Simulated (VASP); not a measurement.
# TeI2 (P1) in VASP: a series of runs

The runs below take TeI2 through single point, with PBEsol, LDA.

Program: VASP 6.6.1. These are calculated values, not measurements. Logs are shortened: lines on timing, memory, paths and dates and some standing lists are left out, and cuts for length are marked.

**1. The cell of the first run**

The typed cell holds 6 atoms: a = 8.354 Å, b = 8.354 Å, c = 4.053 Å, α = 90.00°, β = 90.00°, γ = 90.00°.

**2. Single point, PBEsol (all I atoms moved 0.3 Å in one direction)**

Contents of INCAR:

```
SYSTEM = TeI2
ALGO = Normal
EDIFF = 1E-6
ENCUT = 520
GGA = PS
ISIF = 2
ISMEAR = 0
LASPH = .True.
LCHARG = .False.
LREAL = .False.
LWAVE = .False.
NBANDS = 29
NELM = 100
PREC = Accurate
SIGMA = 0.05
```

Contents of KPOINTS:

```
k-points
0
Gamma
  4 4 6
  0 0 0
```

Contents of POSCAR:

```
TeI2
1.0
    8.3539582479      0.0000000000      0.0000000000
    0.0000000000      8.3539582479      0.0000000000
    0.0000000000      0.0000000000      4.0529663482
Te I
2 4
Direct
    0.0013375857      0.0238857388      0.0018910399
    0.5013375857      0.5238857388      0.5018910399
    0.3149102736      0.3036361971     -0.0009455199
    0.6837521406      0.6724780641     -0.0009455199
    0.1837521406      0.8036361971      0.4990544801
    0.8149102736      0.1724780641      0.4990544801
```

Potentials or basis: VASP PAW PBE potentials, release 64 (Te, I).

Launch:

```console
> cat potpaw_PBE.64/Te/POTCAR potpaw_PBE.64/I/POTCAR > POTCAR
> mpirun -np 1 vasp_std > vasp.out
```

OUTCAR:

```text
SYSTEM = TeI2
   EDIFF = 1E-6
   ENCUT = 520
   GGA = PS
   ISIF = 2
   ISMEAR = 0
   LASPH = .True.
   LREAL = .False.
   NELM = 100
   PREC = Accurate

 ion  position               nearest neighbor table
   1  0.001  0.024  0.002-   6 2.83   6 2.85   5 3.13   5 3.14   3 3.51
   2  0.501  0.524  0.502-   4 2.81   4 2.83   3 3.14   3 3.16   5 3.54
   3  0.315  0.304  0.999-   2 3.14   2 3.16   1 3.51
   4  0.684  0.672  0.999-   2 2.81   2 2.83
   5  0.184  0.804  0.499-   1 3.13   1 3.14   2 3.54
   6  0.815  0.172  0.499-   1 2.83   1 2.85

  LATTYP: Found a simple tetragonal cell.
 ALAT       =     8.3539582479
 C/A-ratio  =     0.4851552076

  Lattice vectors:

 A1 = (   8.3539582479,   0.0000000000,   0.0000000000)
 A2 = (   0.0000000000,   8.3539582479,   0.0000000000)
 A3 = (   0.0000000000,   0.0000000000,   4.0529663482)

Analysis of symmetry for initial positions (statically):
=====================================================================
 Subroutine PRICEL returns:
 Original cell was already a primitive cell.

 Routine SETGRP: Setting up the symmetry group for a
 simple tetragonal supercell.

 Subroutine GETGRP returns: Found  1 space group operations
 (whereof  1 operations were pure point group operations)
 out of a pool of 16 trial point group operations.

The static configuration has the point symmetry C_1 .

Analysis of symmetry for dynamics (positions and initial velocities):
=====================================================================
 Subroutine PRICEL returns:
 Original cell was already a primitive cell.

 Routine SETGRP: Setting up the symmetry group for a
 simple tetragonal supercell.

 Subroutine GETGRP returns: Found  1 space group operations
 (whereof  1 operations were pure point group operations)
 out of a pool of 16 trial point group operations.

The dynamic configuration has the point symmetry C_1 .

 Subroutine INISYM returns: Found  1 space group operations
 (whereof  1 operations are pure point group operations),
 and found     1 'primitive' translations

----------------------------------------------------------------------------------------

                                     Primitive cell

  volume of cell :     282.8509

  direct lattice vectors                    reciprocal lattice vectors
     8.353958248  0.000000000  0.000000000     0.119703734  0.000000000  0.000000000
     0.000000000  8.353958248  0.000000000     0.000000000  0.119703734  0.000000000
     0.000000000  0.000000000  4.052966348     0.000000000  0.000000000  0.246732865

  length of vectors
     8.353958248  8.353958248  4.052966348     0.119703734  0.119703734  0.246732865

  position of ions in fractional coordinates (direct lattice)
     0.001337586  0.023885739  0.001891040
     0.501337586  0.523885739  0.501891040
     0.314910274  0.303636197  0.999054480
     0.683752141  0.672478064  0.999054480
     0.183752141  0.803636197  0.499054480
     0.814910274  0.172478064  0.499054480

  ion indices of the primitive-cell ions
   primitive index   ion index
                 1           1
                 2           2
                 3           3
                 4           4
                 5           5
                 6           6

----------------------------------------------------------------------------------------

 KPOINTS: k-points

Automatic generation of k-mesh.
 Grid dimensions read from file:
 generate k-points for:    4    4    6

 Generating k-lattice:

  Cartesian coordinates                     Fractional coordinates (reciprocal lattice)
     0.029925934  0.000000000  0.000000000     0.250000000  0.000000000  0.000000000
     0.000000000  0.029925934  0.000000000     0.000000000  0.250000000  0.000000000
     0.000000000  0.000000000  0.041122144     0.000000000  0.000000000  0.166666667

  Length of vectors
     0.029925934  0.029925934  0.041122144

  Shift w.r.t. Gamma in fractional coordinates (k-lattice)
     0.000000000  0.000000000  0.000000000

 Subroutine IBZKPT returns following result:
 ===========================================

 Found     52 irreducible k-points:

 Following reciprocal coordinates:
            Coordinates               Weight
  0.000000  0.000000  0.000000      1.000000
  0.250000  0.000000  0.000000      2.000000
  0.000000  0.250000  0.000000      2.000000
  0.500000  0.000000  0.000000      1.000000
  0.000000  0.500000  0.000000      1.000000
  0.250000  0.250000  0.000000      2.000000
[... 16 lines left out ...]
 -0.250000  0.500000  0.166667      2.000000
  0.500000 -0.250000  0.166667      2.000000
 [... further k-points ...]
   k-points           NKPTS =     52   k-points in BZ     NKDIM =     52   number of bands    NBANDS=     29
   number of dos      NEDOS =    301   number of ions     NIONS =      6
   total plane-waves  NPLWV = 122880
   dimension x,y,z NGX =    64 NGY =   64 NGZ =   30
   dimension x,y,z NGXF=   128 NGYF=  128 NGZF=   60
   ions per type =               2   4
   NGX,Y,Z   is equivalent  to a cutoff of  12.74, 12.74, 12.31 a.u.
   NGXF,Y,Z  is equivalent  to a cutoff of  25.47, 25.47, 24.61 a.u.
 SYSTEM =  TeI2
   PREC   = accura    normal or accurate (medium, high low for compatibility)
   ISTART =      0    job   : 0-new  1-cont  2-samecut
   ICHARG =      2    charge: 1-file 2-atom 10-const
   ISPIN  =      1    spin polarized calculation?
   LNONCOLLINEAR =      F non collinear calculations
   LSORBIT =      F    spin-orbit coupling
   LASPH  =      T    aspherical Exc in radial PAW
   ENCUT  =  520.0 eV  38.22 Ry    6.18 a.u.  15.53 15.53  7.54*2*pi/ulx,y,z
   NELM   =    100;   NELMIN=  2; NELMDL= -5     # of ELM steps
   EDIFF  = 0.1E-05   stopping-criterion for ELM
   LREAL  =      F    real-space projection
   EDIFFG = 0.1E-04   stopping-criterion for IOM
   NSW    =      0    number of steps for IOM
   IBRION =     -1    ionic relax: 0-MD 1-quasi-New 2-CG
   NFREE  =      0    steps in history (QN), initial steepest desc. (CG)
   ISIF   =      2    stress and relaxation
   ISYM   =      2    0-nonsym 1-usesym 2-fastsym
   POTIM  = 0.5000    time-step for ionic-motion
   TEBEG  =    0.0;   TEEND  =   0.0 temperature during run
   PSTRESS=    0.0 pullay stress
   NELECT =      40.0000    total number of electrons
   NUPDOWN=      -1.0000    fix difference up-down
   EMIN   =  10.00;   EMAX   =-10.00  energy-range for DOS
   EFERMI =   0.00;   METHOD = LEGACY
   ISMEAR =     0;   SIGMA  =   0.05  broadening in eV -4-tet -1-fermi 0-gaus
   EFERMI_NEDOS =   21; number of points for ismear=-14 and -15
   IALGO  =     38    algorithm
   IMIX   =      4    mixing-type and parameters
     AMIX     =   0.40;   BMIX     =  1.00
     AMIX_MAG =   1.60;   BMIX_MAG =  1.00
  volume/ion in A,a.u.               =      47.14       318.13
  Fermi-wavevector in a.u.,A,eV,Ry     =   0.852921  1.611788  9.897895  0.727475
  Thomas-Fermi vector in A             =   1.969284
   LORBIT       =      0    0 simple, 1 ext, 2 COOP (PROOUT), +10 PAW based schemes
   GGA     = PS    functional components
   LHFCALC =     F    Hartree Fock is set to
   AEXX    =    0.0000 exact exchange contribution
   IVDW    =     0    specifies the selected vdW correction
   LEPSILON=     F    determine dielectric tensor
   LRPA    =     F    only Hartree local field effects (RPA)
 non-spin polarized calculation
 Gauss-broadening in eV      SIGMA  =   0.05
  energy-cutoff  :      520.00
  volume of cell :      282.85
 maximum number of plane-waves:      7638
 NGX is ok and might be reduce to    64
   NGX = 31   NGY = 31   NGZ = 15

 number of electron      39.9999999 magnetization

 Free energy of the ion-electron system (eV)
  ---------------------------------------------------
  ext. energy  EPLUGINS =         0.00000000
  ---------------------------------------------------
  free energy    TOTEN  =       -13.56766764 eV

  energy without entropy =      -13.56766764  energy(sigma->0) =      -13.56766764

 E-fermi :   2.7224     XC(G=0):  -7.4997

 val. band max:        2.4950718021   @ k =   0.5000   0.0000   0.1667
 cond. band min:       3.0699954317   @ k =   0.0000   0.0000   0.1667
 fundamental gap:      0.5749236296
 Fermi energy:         2.7224072507

 k-point     1 :       0.0000    0.0000    0.0000
  band No.  band energies     occupation
      1     -11.8627      2.00000
      2     -11.6606      2.00000
      3     -10.2436      2.00000
      4     -10.0979      2.00000
      5      -7.9708      2.00000
      6      -7.4552      2.00000
[... 21 lines left out ...]
     28       8.3184      0.00000
     29       8.6297      0.00000

 k-point     2 :       0.2500    0.0000    0.0000
  band No.  band energies     occupation
      1     -11.8446      2.00000
      2     -11.6798      2.00000
      3     -10.2656      2.00000
      4     -10.0790      2.00000
      5      -7.9088      2.00000
      6      -7.5225      2.00000
[... 21 lines left out ...]
     28       8.2251      0.00000
     29       8.2982      0.00000

 k-point     3 :       0.0000    0.2500    0.0000
  band No.  band energies     occupation
      1     -11.8393      2.00000
      2     -11.6878      2.00000
      3     -10.2265      2.00000
      4     -10.1166      2.00000
      5      -7.8981      2.00000
      6      -7.5340      2.00000
[... 21 lines left out ...]
     28       8.2144      0.00000
     29       8.4789      0.00000

 k-point     4 :       0.5000    0.0000    0.0000
  band No.  band energies     occupation
      1     -11.8206      2.00000
      2     -11.7049      2.00000
      3     -10.2834      2.00000
      4     -10.0643      2.00000
      5      -7.8091      2.00000
      6      -7.6273      2.00000
[... 597 lines left out ...]
     28       7.6904      0.00000
     29       8.3375      0.00000

 k-point    23 :      -0.2500    0.5000    0.1667
  band No.  band energies     occupation
      1     -11.6188      2.00000
      2     -11.5490      2.00000
      3     -10.1160      2.00000
      4     -10.0632      2.00000
      5      -7.9037      2.00000
      6      -7.8903      2.00000
[... 21 lines left out ...]
     28       7.6832      0.00000
     29       8.3414      0.00000

 k-point    24 :       0.5000   -0.2500    0.1667
  band No.  band energies     occupation
      1     -11.6302      2.00000
      2     -11.5349      2.00000
      3     -10.1680      2.00000
      4     -10.0128      2.00000
      5      -7.9505      2.00000
      6      -7.8435      2.00000
[... 21 lines left out ...]
     28       7.6937      0.00000
     29       8.3262      0.00000

 [... further k-points ...]

------------------------ aborting loop because EDIFF is reached ----------------------------------------

  FORCE on cell =-STRESS in cart. coord.  units (eV):
  Direction    XX          YY          ZZ          XY          YZ          ZX
  --------------------------------------------------------------------------------------
  -------------------------------------------------------------------------------------
  Total        1.1433074     -0.2218766      2.4639079      0.1049014      0.0280476      0.0028470
  in kB        6.4761367     -1.2567953     13.9565300      0.5942023      0.1588725      0.0161263
  external PRESSURE =       6.3919571 kB  Pullay stress =       0.0000000 kB

 VOLUME and BASIS-vectors are now :
 -----------------------------------------------------------------------------
  energy-cutoff  :      520.00
  volume of cell :      282.85
      direct lattice vectors                 reciprocal lattice vectors
     8.353958248  0.000000000  0.000000000     0.119703734  0.000000000  0.000000000
     0.000000000  8.353958248  0.000000000     0.000000000  0.119703734  0.000000000
     0.000000000  0.000000000  4.052966348     0.000000000  0.000000000  0.246732865

 POSITION                                       TOTAL-FORCE (eV/Angst)
 -----------------------------------------------------------------------------------
      0.01117      0.19954      0.00766         0.891511     -1.464655     -0.003031
      4.18815      4.37652      2.03415        -1.090361     -1.571472     -0.004852
      2.63075      2.53656      4.04913         0.429563      0.710054     -0.008189
      5.71204      5.61785      4.04913         0.843863      0.873522      0.012834
      1.53506      6.71354      2.02265        -0.370236      0.683325     -0.007361
      6.80773      1.44087      2.02265        -0.704339      0.769226      0.010599
 -----------------------------------------------------------------------------------
    total drift:                                0.000270      0.000135      0.000023

  FREE ENERGIE OF THE ION-ELECTRON SYSTEM (eV)
  ---------------------------------------------------
  free  energy   TOTEN  =       -13.5676676443 eV

  energy  without entropy=      -13.5676676443  energy(sigma->0) =      -13.56766764
```

Wall time 3.4 min (1 thread of AMD EPYC 9R45 (Zen 5), shared host); peak memory 0.54 GiB.

Results:

```yaml
Free_energy: -13.5677 eV
Pressure: 0.6 GPa
Largest_force: 1.913 eV/Å
Band_gap_on_the_k_mesh: 0.57 eV (least direct gap 0.75 eV)
```

Forces on the atoms (eV/Å):
```
Te   0.892 -1.465 -0.003
Te  -1.090 -1.571 -0.005
I    0.430  0.710 -0.008
I    0.844  0.874  0.013
I   -0.370  0.683 -0.007
I   -0.704  0.769  0.011
```

Levels at points of the mesh, in eV from the valence-band top:
```tsv
k point	band 17	band 18	band 19	band 20	band 21	band 22	band 23	band 24
(0.00, 0.00, 0.00)	-1.56	-1.44	-0.54	-0.47	0.87	0.97	0.99	1.26
(0.50, 0.00, 0.00)	-1.57	-1.39	-0.37	-0.06	0.68	0.72	0.97	1.16
(0.00, 0.50, 0.00)	-1.53	-1.47	-0.20	-0.16	0.66	0.68	1.05	1.08
(0.50, 0.50, 0.00)	-1.54	-1.48	-0.39	-0.37	0.87	0.89	1.07	1.10
(0.00, 0.00, 0.50)	-1.77	-1.73	-0.62	-0.60	1.26	1.30	1.56	1.60
(0.50, 0.00, 0.50)	-1.74	-1.69	-1.30	-1.26	1.18	1.22	2.05	2.10
(0.00, 0.50, 0.50)	-1.66	-1.62	-1.31	-1.27	1.15	1.19	2.09	2.14
(0.50, 0.50, 0.50)	-1.69	-1.65	-0.63	-0.59	1.12	1.15	1.61	1.64
```

Caveat: the cell differs from its parent crystal (all I atoms moved 0.3 Å in one direction); semilocal functionals underestimate gaps, and a narrow one can read as zero; the PAW data sets were made with another functional, which shifts forces and pressure a little; spin-orbit coupling is left out, which moves the levels of the heavy elements. A k mesh can miss the band edges.

**3. Single point, LDA**

Contents of INCAR:

```
  PREC = Accurate
  ENCUT = 520
  EDIFF = 1E-6
  ISMEAR = 0
  SIGMA = 0.05
  LREAL = F
  LASPH = T
  NELM = 100
  ALGO = Normal
  ISIF = 2
  LWAVE = F
  LCHARG = F
  NBANDS = 29
```

Contents of KPOINTS:

```
Automatic mesh
0
Gamma
  4 4 6
```

POSCAR is that of step 2.

Potentials or basis: VASP PAW LDA potentials, release 64 (Te, I).

Launch:

```console
> cat potpaw_LDA.64/Te/POTCAR potpaw_LDA.64/I/POTCAR > POTCAR
> mpirun -np 1 vasp_std > vasp.out
```

It took 3.1 min on 1 thread of AMD EPYC 9R45 (Zen 5), shared host; peak memory 0.45 GiB.

Results (log left out):

```yaml
Free_energy: -14.9446 eV
Pressure: -0.1 GPa
Largest_force: 1.864 eV/Å
Band_gap_on_the_k_mesh: 0.53 eV (least direct gap 0.73 eV)
```

Forces on the atoms (eV/Å):
```
Te   0.868 -1.427 -0.002
Te  -1.062 -1.531 -0.004
I    0.436  0.721 -0.008
I    0.780  0.821  0.011
I   -0.378  0.696 -0.007
I   -0.643  0.720  0.009
```

Stress tensor (GPa, compression positive):
```
-0.13  0.06  0.00
 0.06 -0.87  0.01
 0.00  0.01  0.55
```

Levels at points of the mesh, in eV from the valence-band top:
```tsv
k point	band 18	band 19	band 20	band 21	band 22	band 23
(0.00, 0.00, 0.00)	-1.43	-0.55	-0.48	0.85	0.95	0.96
(0.50, 0.00, 0.00)	-1.38	-0.36	-0.08	0.65	0.68	0.94
(0.00, 0.50, 0.00)	-1.46	-0.21	-0.16	0.62	0.64	1.02
(0.50, 0.50, 0.00)	-1.47	-0.39	-0.37	0.84	0.86	1.04
(0.00, 0.00, 0.50)	-1.72	-0.62	-0.59	1.22	1.26	1.52
(0.50, 0.00, 0.50)	-1.68	-1.30	-1.26	1.14	1.18	2.01
(0.00, 0.50, 0.50)	-1.61	-1.31	-1.27	1.10	1.14	2.05
(0.50, 0.50, 0.50)	-1.63	-0.62	-0.59	1.08	1.12	1.57
```

Caveat: semilocal functionals underestimate gaps, and a narrow one can read as zero; spin-orbit coupling is left out, which moves the levels of the heavy elements; forces of over 1 eV/Å act on the atoms, so gaps and moduli don't describe the material at rest.
